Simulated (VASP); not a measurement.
# EuMn2P2 (P-3m1) in VASP: single point with PBEsol

Aim: the single point of EuMn2P2 with PBEsol.

Everything below comes from runs of VASP 6.6.1. Logs are shortened: lines on timing, memory, paths and dates and some standing lists are left out, and cuts for length are marked.

**Experimental background.**

From “Magnetic phase crossover in strongly correlated EuMn2P2”, 2022, arxiv:2209.01707, for a bulk crystal of EuMn2P2: band gap 0.2 eV (from transport).

The runs below are set against these values where they give the same quantity.

## 1. The cell of the first run

Symmetry: P-3m1, No. 164, trigonal system. Conventional cell: a = 3.743 Å, b = 3.743 Å, c = 6.724 Å, α = 90.00°, β = 90.00°, γ = 120.00°. Eu (site symmetry -3m) has 6 P at 2.88 Å and 6 Mn at 3.37 Å and 6 Eu at 3.74 Å within 3.8 Å. Within 3.0 Å of Mn (site symmetry 3m) lie 4 P at 2.24 to 2.27 Å and 3 Mn at 2.66 Å. P (site symmetry 3m) has 4 Mn at 2.24 to 2.27 Å and 3 Eu at 2.88 Å within 3.0 Å.

## 2. Single point, PBEsol, collinear spin, ferromagnetic start

The input, INCAR:

```
  PREC = Accurate
  ENCUT = 520
  EDIFF = 1E-6
  ISMEAR = 0
  SIGMA = 0.05
  LREAL = F
  LASPH = T
  NELM = 150
  ALGO = Normal
  ISIF = 2
  LWAVE = F
  LCHARG = F
  ISPIN = 2
  MAGMOM = 7.16 1.89 1.89 0 0
  LORBIT = 11
  LMAXMIX = 6
  GGA = PS
  NBANDS = 38
```

The input, KPOINTS:

```
regular mesh
0
Gamma
  9 9 6
```

The input, POSCAR:

```
EuMn2P2
1.0
    3.7434585838     -0.0000000026      0.0000000000
   -1.8717292896      3.2419302329      0.0000000000
    0.0000000000      0.0000000000      6.7240100203
Eu Mn P
1 2 2
Direct
    0.0000000000      0.0000000000      0.0000000000
    0.3333333333      0.6666666667      0.6152122113
    0.6666666667      0.3333333333      0.3847877887
    0.3333333333      0.6666666667      0.2821847920
    0.6666666667      0.3333333333      0.7178152080
```

Potentials or basis: VASP PAW PBE potentials, release 64 (Eu, Mn_pv, P).

Started as:

```
$ cat potpaw_PBE.64/Eu/POTCAR potpaw_PBE.64/Mn_pv/POTCAR potpaw_PBE.64/P/POTCAR > POTCAR
$ mpirun -np 1 vasp_std > vasp.out
```

OUTCAR:

```text
PREC = Accurate
   ENCUT = 520
   EDIFF = 1E-6
   ISMEAR = 0
   LREAL = F
   LASPH = T
   NELM = 150
   ISIF = 2
   ISPIN = 2
   LORBIT = 11
   GGA = PS

 ion  position               nearest neighbor table
   1  0.000  0.000  0.000-   4 2.88   5 2.88   4 2.88   5 2.88   5 2.88   4 2.88
   2  0.333  0.667  0.615-   4 2.24   5 2.27   5 2.27   5 2.27   3 2.66   3 2.66   3 2.66
   3  0.667  0.333  0.385-   5 2.24   4 2.27   4 2.27   4 2.27   2 2.66   2 2.66   2 2.66
   4  0.333  0.667  0.282-   2 2.24   3 2.27   3 2.27   3 2.27   1 2.88   1 2.88   1 2.88
   5  0.667  0.333  0.718-   3 2.24   2 2.27   2 2.27   2 2.27   1 2.88   1 2.88   1 2.88

  LATTYP: Found a hexagonal cell.
 ALAT       =     3.7434585838
 C/A-ratio  =     1.7962025944

  Lattice vectors:

 A1 = (   3.7434585838,  -0.0000000026,   0.0000000000)
 A2 = (  -1.8717292896,   3.2419302329,   0.0000000000)
 A3 = (   0.0000000000,   0.0000000000,   6.7240100203)

Analysis of symmetry for initial positions (statically):
=====================================================================
 Subroutine PRICEL returns:
 Original cell was already a primitive cell.

 Routine SETGRP: Setting up the symmetry group for a
 hexagonal supercell.

 Subroutine GETGRP returns: Found 12 space group operations
 (whereof 12 operations were pure point group operations)
 out of a pool of 24 trial point group operations.

The static configuration has the point symmetry D_3d.

Analysis of symmetry for dynamics (positions and initial velocities):
=====================================================================
 Subroutine PRICEL returns:
 Original cell was already a primitive cell.

 Routine SETGRP: Setting up the symmetry group for a
 hexagonal supercell.

 Subroutine GETGRP returns: Found 12 space group operations
 (whereof 12 operations were pure point group operations)
 out of a pool of 24 trial point group operations.

The dynamic configuration has the point symmetry D_3d.

Analysis of structural, dynamic, and magnetic symmetry:
=====================================================================
 Subroutine PRICEL returns:
 Original cell was already a primitive cell.

 Routine SETGRP: Setting up the symmetry group for a
 hexagonal supercell.

 Subroutine GETGRP returns: Found 12 space group operations
 (whereof 12 operations were pure point group operations)
 out of a pool of 24 trial point group operations.

The overall configuration has the point symmetry D_3d.

 Subroutine INISYM returns: Found 12 space group operations
 (whereof 12 operations are pure point group operations),
 and found     1 'primitive' translations

----------------------------------------------------------------------------------------

                                     Primitive cell

  volume of cell :      81.6028

  direct lattice vectors                    reciprocal lattice vectors
     3.743458584 -0.000000003  0.000000000     0.267132647  0.154229105  0.000000000
    -1.871729290  3.241930233  0.000000000     0.000000000  0.308458211  0.000000000
     0.000000000  0.000000000  6.724010020     0.000000000  0.000000000  0.148720778

  length of vectors
     3.743458584  3.743458584  6.724010020     0.308458211  0.308458211  0.148720778

  position of ions in fractional coordinates (direct lattice)
     0.000000000  0.000000000  0.000000000
     0.333333333  0.666666667  0.615212211
     0.666666667  0.333333333  0.384787789
     0.333333333  0.666666667  0.282184792
     0.666666667  0.333333333  0.717815208

  ion indices of the primitive-cell ions
   primitive index   ion index
                 1           1
                 2           2
                 3           3
                 4           4
                 5           5

----------------------------------------------------------------------------------------

 KPOINTS: regular mesh

Automatic generation of k-mesh.
 Grid dimensions read from file:
 generate k-points for:    9    9    6

 Generating k-lattice:

  Cartesian coordinates                     Fractional coordinates (reciprocal lattice)
     0.029681405  0.017136567  0.000000000     0.111111111 -0.000000000  0.000000000
     0.000000000  0.034273135  0.000000000     0.000000000  0.111111111  0.000000000
     0.000000000  0.000000000  0.024786796     0.000000000  0.000000000  0.166666667

  Length of vectors
     0.034273135  0.034273135  0.024786796

  Shift w.r.t. Gamma in fractional coordinates (k-lattice)
     0.000000000  0.000000000  0.000000000

 Subroutine IBZKPT returns following result:
 ===========================================

 Found     62 irreducible k-points:

 Following reciprocal coordinates:
            Coordinates               Weight
  0.000000  0.000000  0.000000      1.000000
  0.111111  0.000000  0.000000      6.000000
  0.222222  0.000000  0.000000      6.000000
  0.333333  0.000000  0.000000      6.000000
  0.444444  0.000000  0.000000      6.000000
  0.111111  0.111111  0.000000      6.000000
[... 16 lines left out ...]
  0.222222  0.111111  0.166667     12.000000
 -0.111111  0.333333  0.166667     12.000000
 [... further k-points ...]
   k-points           NKPTS =     62   k-points in BZ     NKDIM =     62   number of bands    NBANDS=     38
   number of dos      NEDOS =    301   number of ions     NIONS =      5
   total plane-waves  NPLWV =  39200
   dimension x,y,z NGX =    28 NGY =   28 NGZ =   50
   dimension x,y,z NGXF=    56 NGYF=   56 NGZF=  100
   ions per type =               1   2   2
   NGX,Y,Z   is equivalent  to a cutoff of  12.43, 12.43, 12.36 a.u.
   NGXF,Y,Z  is equivalent  to a cutoff of  24.87, 24.87, 24.72 a.u.
 SYSTEM =  unknown system
   PREC   = accura    normal or accurate (medium, high low for compatibility)
   ISTART =      0    job   : 0-new  1-cont  2-samecut
   ICHARG =      2    charge: 1-file 2-atom 10-const
   ISPIN  =      2    spin polarized calculation?
   LNONCOLLINEAR =      F non collinear calculations
   LSORBIT =      F    spin-orbit coupling
   LASPH  =      T    aspherical Exc in radial PAW
   ENCUT  =  520.0 eV  38.22 Ry    6.18 a.u.   6.96  6.96 12.50*2*pi/ulx,y,z
   NELM   =    150;   NELMIN=  2; NELMDL= -5     # of ELM steps
   EDIFF  = 0.1E-05   stopping-criterion for ELM
   LREAL  =      F    real-space projection
   EDIFFG = 0.1E-04   stopping-criterion for IOM
   NSW    =      0    number of steps for IOM
   IBRION =     -1    ionic relax: 0-MD 1-quasi-New 2-CG
   NFREE  =      0    steps in history (QN), initial steepest desc. (CG)
   ISIF   =      2    stress and relaxation
   ISYM   =      2    0-nonsym 1-usesym 2-fastsym
   POTIM  = 0.5000    time-step for ionic-motion
   TEBEG  =    0.0;   TEEND  =   0.0 temperature during run
   PSTRESS=    0.0 pullay stress
   NELECT =      53.0000    total number of electrons
   NUPDOWN=      -1.0000    fix difference up-down
   EMIN   =  10.00;   EMAX   =-10.00  energy-range for DOS
   EFERMI =   0.00;   METHOD = LEGACY
   ISMEAR =     0;   SIGMA  =   0.05  broadening in eV -4-tet -1-fermi 0-gaus
   EFERMI_NEDOS =   21; number of points for ismear=-14 and -15
   IALGO  =     38    algorithm
   IMIX   =      4    mixing-type and parameters
     AMIX     =   0.40;   BMIX     =  1.00
     AMIX_MAG =   1.60;   BMIX_MAG =  1.00
  volume/ion in A,a.u.               =      16.32       110.14
  Fermi-wavevector in a.u.,A,eV,Ry     =   1.417746  2.679152 27.347762  2.010004
  Thomas-Fermi vector in A             =   2.538944
   LORBIT       =     11    0 simple, 1 ext, 2 COOP (PROOUT), +10 PAW based schemes
   GGA     = PS    functional components
   LHFCALC =     F    Hartree Fock is set to
   AEXX    =    0.0000 exact exchange contribution
   IVDW    =     0    specifies the selected vdW correction
   LEPSILON=     F    determine dielectric tensor
   LRPA    =     F    only Hartree local field effects (RPA)
 spin polarized calculation
 Gauss-broadening in eV      SIGMA  =   0.05
  energy-cutoff  :      520.00
  volume of cell :       81.60
 maximum number of plane-waves:      2217
   NGX = 13   NGY = 13   NGZ = 25

 number of electron      52.9999976 magnetization       9.8486076

 number of electron      52.9999976 magnetization      10.3341102

 Free energy of the ion-electron system (eV)
  ---------------------------------------------------
  ext. energy  EPLUGINS =         0.00000000
  ---------------------------------------------------
  free energy    TOTEN  =       -46.64662508 eV

  energy without entropy =      -46.64122278  energy(sigma->0) =      -46.64392393

 E-fermi :   6.8828     XC(G=0): -11.6763

 val. band max:        6.8765875167   @ k =   0.3333   0.1111   0.5000
 cond. band min:       6.8845074891   @ k =  -0.2222  -0.4444   0.1667
 fundamental gap:      0.0079199723
 Fermi energy:         6.8828306214

 spin component 1

 k-point     1 :       0.0000    0.0000    0.0000
  band No.  band energies     occupation
      1     -41.8711      1.00000
      2     -41.8711      1.00000
      3     -41.7892      1.00000
      4     -41.7892      1.00000
      5     -41.6255      1.00000
      6     -41.5444      1.00000
[... 30 lines left out ...]
     37      10.0087      0.00000
     38      10.0087      0.00000

 k-point     2 :       0.1111    0.0000    0.0000
  band No.  band energies     occupation
      1     -41.8726      1.00000
      2     -41.8714      1.00000
      3     -41.7938      1.00000
      4     -41.7881      1.00000
      5     -41.6211      1.00000
      6     -41.5453      1.00000
[... 30 lines left out ...]
     37      10.2922      0.00000
     38      10.7602      0.00000
[... 859 lines left out ...]
     37      10.4811      0.00000
     38      11.6151      0.00000

 k-point    24 :      -0.1111    0.3333    0.1667
  band No.  band energies     occupation
      1     -41.8801      1.00000
      2     -41.8704      1.00000
      3     -41.8142      1.00000
      4     -41.7835      1.00000
      5     -41.6012      1.00000
      6     -41.5513      1.00000
[... 30 lines left out ...]
     37      10.8744      0.00000
     38      11.3466      0.00000

 [... further k-points ...]

 spin component 2

 k-point     1 :       0.0000    0.0000    0.0000
  band No.  band energies     occupation
      1     -39.8858      1.00000
      2     -39.8858      1.00000
      3     -39.8830      1.00000
      4     -39.7965      1.00000
      5     -39.7965      1.00000
      6     -39.7958      1.00000
[... 30 lines left out ...]
     37      11.8025      0.00000
     38      11.8025      0.00000

 k-point     2 :       0.1111    0.0000    0.0000
  band No.  band energies     occupation
      1     -39.8900      1.00000
      2     -39.8875      1.00000
      3     -39.8854      1.00000
      4     -39.7954      1.00000
      5     -39.7947      1.00000
      6     -39.7927      1.00000
[... 30 lines left out ...]
     37      11.4902      0.00000
     38      11.9890      0.00000
[... 859 lines left out ...]
     37      11.8500      0.00000
     38      12.7186      0.00000

 k-point    24 :      -0.1111    0.3333    0.1667
  band No.  band energies     occupation
      1     -39.9048      1.00000
      2     -39.8984      1.00000
      3     -39.8927      1.00000
      4     -39.7913      1.00000
      5     -39.7860      1.00000
      6     -39.7822      1.00000
[... 30 lines left out ...]
     37      12.1228      0.00000
     38      12.3504      0.00000

 [... further k-points ...]
[... 5 lines left out ...]
  --------------------------------------------------------------------------------------
  -------------------------------------------------------------------------------------
  Total        0.0173247      0.0173247      0.0238846      0.0000000      0.0000000      0.0000000
  in kB        0.3401515      0.3401515      0.4689470      0.0000000      0.0000000      0.0000000
  external PRESSURE =       0.3830834 kB  Pullay stress =       0.0000000 kB

 VOLUME and BASIS-vectors are now :
 -----------------------------------------------------------------------------
  energy-cutoff  :      520.00
  volume of cell :       81.60
      direct lattice vectors                 reciprocal lattice vectors
     3.743458584 -0.000000003  0.000000000     0.267132647  0.154229105  0.000000000
    -1.871729290  3.241930233  0.000000000     0.000000000  0.308458211  0.000000000
     0.000000000  0.000000000  6.724010020     0.000000000  0.000000000  0.148720778

 POSITION                                       TOTAL-FORCE (eV/Angst)
 -----------------------------------------------------------------------------------
      0.00000      0.00000      0.00000         0.000000     -0.000000     -0.000000
      0.00000      2.16129      4.13669         0.000000      0.000000      0.015493
      1.87173      1.08064      2.58732        -0.000000     -0.000000     -0.015493
      0.00000      2.16129      1.89741        -0.000000     -0.000000     -0.024941
      1.87173      1.08064      4.82660        -0.000000     -0.000000      0.024941
 -----------------------------------------------------------------------------------
    total drift:                                0.000000      0.000000      0.000000

  FREE ENERGIE OF THE ION-ELECTRON SYSTEM (eV)
  ---------------------------------------------------
  free  energy   TOTEN  =       -46.6466250832 eV

  energy  without entropy=      -46.6412227828  energy(sigma->0) =      -46.64392393

 total charge

# of ion       s       p       d       f       tot
--------------------------------------------------
    1        2.038   5.721   0.533   6.458  14.750
    2        0.345   6.350   5.225   0.000  11.919
    3        0.345   6.350   5.225   0.000  11.919
    4        1.021   1.535   0.000   0.000   2.556
    5        1.021   1.535   0.000   0.000   2.556
--------------------------------------------------
tot          4.769  21.491  10.982   6.458  43.701

 magnetization (x)

# of ion       s       p       d       f       tot
--------------------------------------------------
    1       -0.009  -0.092   0.099   6.404   6.402
    2        0.010   0.017   1.796   0.000   1.823
    3        0.010   0.017   1.796   0.000   1.823
    4       -0.011  -0.091   0.000   0.000  -0.103
    5       -0.011  -0.091   0.000   0.000  -0.103
--------------------------------------------------
tot         -0.011  -0.241   3.690   6.404   9.843
```

It took 25 min on 1 thread of Intel Xeon 8481C, shared host; peak memory 0.46 GiB.

Results:

| Property | Result |
| --- | --- |
| Free energy | -46.6466 eV |
| Pressure | 0.0 GPa |
| Largest force | 0.025 eV/Å |
| Net moment | 10.33 μB per cell |
| Site moments | Eu +6.40; Mn +1.82; P -0.10 μB |
| Valence electrons inside the program's atomic spheres | Eu 14.75; Mn 11.92; P 2.56 |

Forces in eV/Å, atoms in the order of the input:
```
Eu   0.000  0.000  0.000
Mn   0.000  0.000  0.015
Mn   0.000  0.000 -0.015
P    0.000  0.000 -0.025
P    0.000  0.000  0.025
```

Levels at points of the mesh, in eV from the Fermi level:
Spin up:
```
           k point  band 30  band 31  band 32  band 33  band 34  band 35
(0.00, 0.00, 0.00)    -0.18     0.97     0.97     1.00     2.72     3.08
(0.00, 0.00, 0.50)    -0.26    -0.23     0.88     0.88     2.44     2.44
```
Spin down:
```csv
k point,band 19,band 20,band 21,band 22,band 23,band 24
"(0.00, 0.00, 0.00)",-0.92,-0.92,0.45,0.70,0.70,1.83
"(0.00, 0.00, 0.50)",-0.70,-0.70,0.44,0.44,0.59,0.78
```

Caveat: the PAW data sets were made with another functional, which shifts forces and pressure a little; spin-orbit coupling is left out, which moves the levels of the heavy elements; semilocal functionals describe open f shells poorly, which spoils levels, moments and volumes; the run started ferromagnetic, and an antiferromagnetic order may lie lower in energy.

## 3. Against experiment

Step 2. Measured gap of EuMn2P2: 0.2 eV (from transport; “Magnetic phase crossover in strongly correlated EuMn2P2”, 2022, arxiv:2209.01707). This calculation gives 0.00 eV (-0.20 eV). Spin-orbit coupling on Eu is left out. The value is that of PBEsol on a finite k mesh, which can miss the band edges, without temperature or zero-point motion. Semilocal functionals fall short of measured gaps as a rule. The run's magnetic order (collinear spin, ferromagnetic start) needn't be the measured crystal's.
